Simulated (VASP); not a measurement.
# YCu (P2/m) in VASP: single point with PBEsol

Aim: the single point of YCu with PBEsol.

Program: VASP 6.6.1. These are calculated values, not measurements. Logs are shortened: lines on timing, memory, paths and dates and some standing lists are left out, and cuts for length are marked.

## Step 1: The cell of the first run

Symmetry: P2/m, No. 10, monoclinic system. The conventional cell has a = 3.424 Å, b = 3.424 Å, c = 3.449 Å, α = 90.00°, β = 96.84°, γ = 90.00°. Y (site symmetry 2/m) has 8 Cu at 2.85 to 3.09 Å and 6 Y at 3.42 to 3.45 Å within 3.8 Å. Within 3.8 Å of Cu (site symmetry 2/m) lie 8 Y at 2.85 to 3.09 Å and 6 Cu at 3.42 to 3.45 Å.

## Step 2: Single point, PBEsol (shear of c along a, cell held: +12.0 %)

Contents of INCAR:

```
  ALGO = Fast
  EDIFF = 1E-6
  ENCUT = 520
  GGA = PS
  ISIF = 2
  ISMEAR = 0
  LASPH = True
  LCHARG = False
  LREAL = False
  LWAVE = False
  NBANDS = 18
  NELM = 100
  PREC = Accurate
  SIGMA = 0.1
```

Contents of KPOINTS:

```
k-points
0
Gamma
  12 12 12
```

Contents of POSCAR:

```
YCu
1.0
    3.4244335766      0.0000000000      0.0000000000
    0.0000000000      3.4244335766      0.0000000000
    0.4109320292      0.0000000000      3.4244335766
Y Cu
1 1
Direct
    0.0000000000      0.0000000000      0.0000000000
    0.5000000000      0.5000000000      0.5000000000
```

Potentials or basis: VASP PAW PBE potentials, release 64 (Y_sv, Cu).

Launch:

```bash
$ cat potpaw_PBE.64/Y_sv/POTCAR potpaw_PBE.64/Cu/POTCAR > POTCAR
$ mpirun -np 1 vasp_std > vasp.out
```

OUTCAR:

```text
EDIFF = 1E-6
   ENCUT = 520
   GGA = PS
   ISIF = 2
   ISMEAR = 0
   LASPH = True
   LREAL = False
   NELM = 100
   PREC = Accurate

 ion  position               nearest neighbor table
   1  0.000  0.000  0.000-   2 2.85   2 2.85   2 2.85   2 2.85   2 3.09   2 3.09   2 3.09   2 3.09

   2  0.500  0.500  0.500-   1 2.85   1 2.85   1 2.85   1 2.85   1 3.09   1 3.09   1 3.09   1 3.09

  LATTYP: Found a simple monoclinic cell.
 ALAT       =     3.4244335766
 B/A-ratio  =     1.0000000000
 C/A-ratio  =     1.0071742650
 COS(beta)  =    -0.1191452206

  Lattice vectors:

 A1 = (   3.4244335766,   0.0000000000,   0.0000000000)
 A2 = (   0.0000000000,  -3.4244335766,   0.0000000000)
 A3 = (  -0.4109320292,   0.0000000000,  -3.4244335766)

Analysis of symmetry for initial positions (statically):
=====================================================================
 Subroutine PRICEL returns:
 Original cell was already a primitive cell.

 Routine SETGRP: Setting up the symmetry group for a
 simple monoclinic supercell.

 Subroutine GETGRP returns: Found  4 space group operations
 (whereof  4 operations were pure point group operations)
 out of a pool of  4 trial point group operations.

The static configuration has the point symmetry C_2h.

Analysis of symmetry for dynamics (positions and initial velocities):
=====================================================================
 Subroutine PRICEL returns:
 Original cell was already a primitive cell.

 Routine SETGRP: Setting up the symmetry group for a
 simple monoclinic supercell.

 Subroutine GETGRP returns: Found  4 space group operations
 (whereof  4 operations were pure point group operations)
 out of a pool of  4 trial point group operations.

The dynamic configuration has the point symmetry C_2h.

 Subroutine INISYM returns: Found  4 space group operations
 (whereof  4 operations are pure point group operations),
 and found     1 'primitive' translations

----------------------------------------------------------------------------------------

                                     Primitive cell

  volume of cell :      40.1575

  direct lattice vectors                    reciprocal lattice vectors
     3.424433577  0.000000000  0.000000000     0.292019097  0.000000000 -0.035042292
     0.000000000  3.424433577  0.000000000     0.000000000  0.292019097  0.000000000
     0.410932029  0.000000000  3.424433577     0.000000000  0.000000000  0.292019097

  length of vectors
     3.424433577  3.424433577  3.449001370     0.294114119  0.292019097  0.292019097

  position of ions in fractional coordinates (direct lattice)
     0.000000000  0.000000000  0.000000000
     0.500000000  0.500000000  0.500000000

  ion indices of the primitive-cell ions
   primitive index   ion index
                 1           1
                 2           2

----------------------------------------------------------------------------------------

 KPOINTS: k-points

Automatic generation of k-mesh.
 Grid dimensions read from file:
 generate k-points for:   12   12   12

 Generating k-lattice:

  Cartesian coordinates                     Fractional coordinates (reciprocal lattice)
     0.024334925  0.000000000 -0.002920191     0.083333333  0.000000000  0.000000000
     0.000000000  0.024334925  0.000000000     0.000000000  0.083333333  0.000000000
     0.000000000  0.000000000  0.024334925     0.000000000  0.000000000  0.083333333

  Length of vectors
     0.024509510  0.024334925  0.024334925

  Shift w.r.t. Gamma in fractional coordinates (k-lattice)
     0.000000000  0.000000000  0.000000000

 Subroutine IBZKPT returns following result:
 ===========================================

 Found    518 irreducible k-points:

 Following reciprocal coordinates:
            Coordinates               Weight
  0.000000  0.000000  0.000000      1.000000
  0.083333  0.000000  0.000000      2.000000
  0.166667  0.000000 -0.000000      2.000000
  0.250000  0.000000  0.000000      2.000000
  0.333333  0.000000  0.000000      2.000000
  0.416667  0.000000  0.000000      2.000000
[... 16 lines left out ...]
  0.083333  0.250000  0.000000      4.000000
  0.166667  0.250000 -0.000000      4.000000
 [... further k-points ...]
   k-points           NKPTS =    518   k-points in BZ     NKDIM =    518   number of bands    NBANDS=     18
   number of dos      NEDOS =    301   number of ions     NIONS =      2
   total plane-waves  NPLWV =  21952
   dimension x,y,z NGX =    28 NGY =   28 NGZ =   28
   dimension x,y,z NGXF=    56 NGYF=   56 NGZF=   56
   ions per type =               1   1
   NGX,Y,Z   is equivalent  to a cutoff of  13.59, 13.59, 13.50 a.u.
   NGXF,Y,Z  is equivalent  to a cutoff of  27.19, 27.19, 26.99 a.u.
 SYSTEM =  unknown system
   PREC   = accura    normal or accurate (medium, high low for compatibility)
   ISTART =      0    job   : 0-new  1-cont  2-samecut
   ICHARG =      2    charge: 1-file 2-atom 10-const
   ISPIN  =      1    spin polarized calculation?
   LNONCOLLINEAR =      F non collinear calculations
   LSORBIT =      F    spin-orbit coupling
   LASPH  =      T    aspherical Exc in radial PAW
   ENCUT  =  520.0 eV  38.22 Ry    6.18 a.u.   6.37  6.37  6.41*2*pi/ulx,y,z
   NELM   =    100;   NELMIN=  2; NELMDL= -5     # of ELM steps
   EDIFF  = 0.1E-05   stopping-criterion for ELM
   LREAL  =      F    real-space projection
   EDIFFG = 0.1E-04   stopping-criterion for IOM
   NSW    =      0    number of steps for IOM
   IBRION =     -1    ionic relax: 0-MD 1-quasi-New 2-CG
   NFREE  =      0    steps in history (QN), initial steepest desc. (CG)
   ISIF   =      2    stress and relaxation
   ISYM   =      2    0-nonsym 1-usesym 2-fastsym
   POTIM  = 0.5000    time-step for ionic-motion
   TEBEG  =    0.0;   TEEND  =   0.0 temperature during run
   PSTRESS=    0.0 pullay stress
   NELECT =      22.0000    total number of electrons
   NUPDOWN=      -1.0000    fix difference up-down
   EMIN   =  10.00;   EMAX   =-10.00  energy-range for DOS
   EFERMI =   0.00;   METHOD = LEGACY
   ISMEAR =     0;   SIGMA  =   0.10  broadening in eV -4-tet -1-fermi 0-gaus
   EFERMI_NEDOS =   21; number of points for ismear=-14 and -15
   IALGO  =     68    algorithm
   IMIX   =      4    mixing-type and parameters
     AMIX     =   0.40;   BMIX     =  1.00
     AMIX_MAG =   1.60;   BMIX_MAG =  1.00
  volume/ion in A,a.u.               =      20.08       135.50
  Fermi-wavevector in a.u.,A,eV,Ry     =   1.339554  2.531391 24.414371  1.794406
  Thomas-Fermi vector in A             =   2.467937
   LORBIT       =      0    0 simple, 1 ext, 2 COOP (PROOUT), +10 PAW based schemes
   GGA     = PS    functional components
   LHFCALC =     F    Hartree Fock is set to
   AEXX    =    0.0000 exact exchange contribution
   IVDW    =     0    specifies the selected vdW correction
   LEPSILON=     F    determine dielectric tensor
   LRPA    =     F    only Hartree local field effects (RPA)
 non-spin polarized calculation
 RMM-DIIS sequential band-by-band and
 Gauss-broadening in eV      SIGMA  =   0.10
  energy-cutoff  :      520.00
  volume of cell :       40.16
 maximum number of plane-waves:      1098
 NGX is ok and might be reduce to    28
   NGX = 13   NGY = 13   NGZ = 13

 number of electron      21.9999999 magnetization

 Free energy of the ion-electron system (eV)
  ---------------------------------------------------
  ext. energy  EPLUGINS =         0.00000000
  ---------------------------------------------------
  free energy    TOTEN  =       -11.50943114 eV

  energy without entropy =      -11.50349593  energy(sigma->0) =      -11.50646354

 E-fermi :   4.8700     XC(G=0): -10.9838

 val. band max:        4.8672562127   @ k =  -0.0833   0.0833   0.2500
 cond. band min:       4.8702932218   @ k =  -0.2500   0.0833   0.1667
 fundamental gap:      0.0030370091
 Fermi energy:         4.8700342873

 k-point     1 :       0.0000    0.0000    0.0000
  band No.  band energies     occupation
      1     -37.6471      2.00000
      2     -17.4927      2.00000
      3     -17.4724      2.00000
      4     -17.4361      2.00000
      5      -1.7743      2.00000
      6       1.0410      2.00000
[... 10 lines left out ...]
     17      11.0524      0.00000
     18      11.2184      0.00000

 k-point     2 :       0.0833    0.0000    0.0000
  band No.  band energies     occupation
      1     -37.6443      2.00000
      2     -17.5114      2.00000
      3     -17.4695      2.00000
      4     -17.4511      2.00000
      5      -1.6520      2.00000
      6       1.0698      2.00000
[... 10 lines left out ...]
     17      11.5551      0.00000
     18      11.7097      0.00000

 k-point     3 :       0.1667    0.0000   -0.0000
  band No.  band energies     occupation
      1     -37.6368      2.00000
      2     -17.5967      2.00000
      3     -17.4616      2.00000
      4     -17.4563      2.00000
      5      -1.2969      2.00000
      6       1.1482      2.00000
[... 10 lines left out ...]
     17      12.5985      0.00000
     18      12.7905      0.00000

 k-point     4 :       0.2500    0.0000    0.0000
  band No.  band energies     occupation
      1     -37.6264      2.00000
      2     -17.7237      2.00000
      3     -17.4507      2.00000
      4     -17.4498      2.00000
      5      -0.7412      2.00000
      6       1.2569      2.00000
[... 10 lines left out ...]
     17      13.6867      0.00000
     18      13.9470      0.00000

 k-point     5 :       0.3333    0.0000    0.0000
  band No.  band energies     occupation
      1     -37.6161      2.00000
      2     -17.8493      2.00000
      3     -17.4413      2.00000
      4     -17.4398      2.00000
      5      -0.0341      2.00000
      6       1.3704      2.00000
[... 10 lines left out ...]
     17      14.4529      0.00000
     18      15.1122      0.00000

 k-point     6 :       0.4167    0.0000    0.0000
  band No.  band energies     occupation
      1     -37.6085      2.00000
      2     -17.9395      2.00000
      3     -17.4348      2.00000
      4     -17.4318      2.00000
      5       0.7244      2.00000
      6       1.4587      2.00000
[... 10 lines left out ...]
     17      14.0697      0.00000
     18      15.5777      0.00000

 k-point     7 :       0.5000    0.0000    0.0000
  band No.  band energies     occupation
      1     -37.6057      2.00000
      2     -17.9721      2.00000
      3     -17.4324      2.00000
      4     -17.4289      2.00000
      5       1.1367      2.00000
      6       1.4940      2.00000
[... 10 lines left out ...]
     17      13.9044      0.00000
     18      15.5302      0.00000

 k-point     8 :       0.0000    0.0833    0.0000
  band No.  band energies     occupation
      1     -37.6443      2.00000
      2     -17.5087      2.00000
      3     -17.4898      2.00000
      4     -17.4332      2.00000
      5      -1.6531      2.00000
      6       1.0810      2.00000
[... 10 lines left out ...]
     17      11.4429      0.00000
     18      11.9634      0.00000
[... 229 lines left out ...]
     17      13.3252      0.00000
     18      14.9656      0.00000

 k-point    20 :       0.4167    0.1667    0.0000
  band No.  band energies     occupation
      1     -37.5988      2.00000
      2     -17.9191      2.00000
      3     -17.5547      2.00000
      4     -17.4227      2.00000
      5       0.8119      2.00000
      6       1.4210      2.00000
[... 10 lines left out ...]
     17      14.0092      0.00000
     18      14.6465      0.00000

 k-point    21 :       0.5000    0.1667    0.0000
  band No.  band energies     occupation
      1     -37.5960      2.00000
      2     -17.9510      2.00000
      3     -17.5510      2.00000
      4     -17.4201      2.00000
      5       1.0853      2.00000
      6       1.3999      2.00000
[... 10 lines left out ...]
     17      14.3887      0.00000
     18      14.7804      0.00000

 k-point    22 :       0.0000    0.2500    0.0000
  band No.  band energies     occupation
      1     -37.6265      2.00000
      2     -17.7366      2.00000
      3     -17.4712      2.00000
      4     -17.4143      2.00000
      5      -0.7517      2.00000
      6       1.3023      2.00000
[... 10 lines left out ...]
     17      13.2033      0.00000
     18      14.5835      0.00000

 k-point    23 :       0.0833    0.2500    0.0000
  band No.  band energies     occupation
      1     -37.6238      2.00000
      2     -17.7323      2.00000
      3     -17.4884      2.00000
      4     -17.4288      2.00000
      5      -0.6525      2.00000
      6       1.3149      2.00000
[... 10 lines left out ...]
     17      13.2054      0.00000
     18      14.2933      0.00000

 k-point    24 :       0.1667    0.2500   -0.0000
  band No.  band energies     occupation
      1     -37.6165      2.00000
      2     -17.7209      2.00000
      3     -17.5686      2.00000
      4     -17.4339      2.00000
      5      -0.3736      2.00000
      6       1.3352      2.00000
[... 10 lines left out ...]
     17      12.7044      0.00000
     18      14.4660      0.00000

 [... further k-points ...]

------------------------ aborting loop because EDIFF is reached ----------------------------------------

  FORCE on cell =-STRESS in cart. coord.  units (eV):
  Direction    XX          YY          ZZ          XY          YZ          ZX
  --------------------------------------------------------------------------------------
  -------------------------------------------------------------------------------------
  Total        0.0266824      0.1935335      0.2011808      0.0000000      0.0000000     -1.2028180
  in kB        1.0645571      7.7214780      8.0265861      0.0000000      0.0000000    -47.9892810
  external PRESSURE =       5.6042071 kB  Pullay stress =       0.0000000 kB

 VOLUME and BASIS-vectors are now :
 -----------------------------------------------------------------------------
  energy-cutoff  :      520.00
  volume of cell :       40.16
      direct lattice vectors                 reciprocal lattice vectors
     3.424433577  0.000000000  0.000000000     0.292019097  0.000000000 -0.035042292
     0.000000000  3.424433577  0.000000000     0.000000000  0.292019097  0.000000000
     0.410932029  0.000000000  3.424433577     0.000000000  0.000000000  0.292019097

 POSITION                                       TOTAL-FORCE (eV/Angst)
 -----------------------------------------------------------------------------------
      0.00000      0.00000      0.00000        -0.000000      0.000000      0.000000
      1.91768      1.71222      1.71222         0.000000      0.000000      0.000000
 -----------------------------------------------------------------------------------
    total drift:                                0.000000      0.000000      0.000000

  FREE ENERGIE OF THE ION-ELECTRON SYSTEM (eV)
  ---------------------------------------------------
  free  energy   TOTEN  =       -11.5094311407 eV

  energy  without entropy=      -11.5034959300  energy(sigma->0) =      -11.50646354
```

It took 9.8 min on 1 thread of Intel Xeon 8481C, shared host; peak memory 0.53 GiB.

Results:

| Item | Value |
| --- | --- |
| Free energy | -11.5094 eV |
| Pressure | 0.6 GPa |
| Band gap on the k mesh | zero (bands 11 and 12 overlap by 2.22 eV) |

Stress tensor (GPa, compression positive):
```
 0.11  0.00 -4.80
 0.00  0.77  0.00
-4.80  0.00  0.80
```

Caveat: the cell differs from its parent crystal (shear of c along a, cell held: +12.0 %); the PAW data sets were made with another functional, which shifts forces and pressure a little.
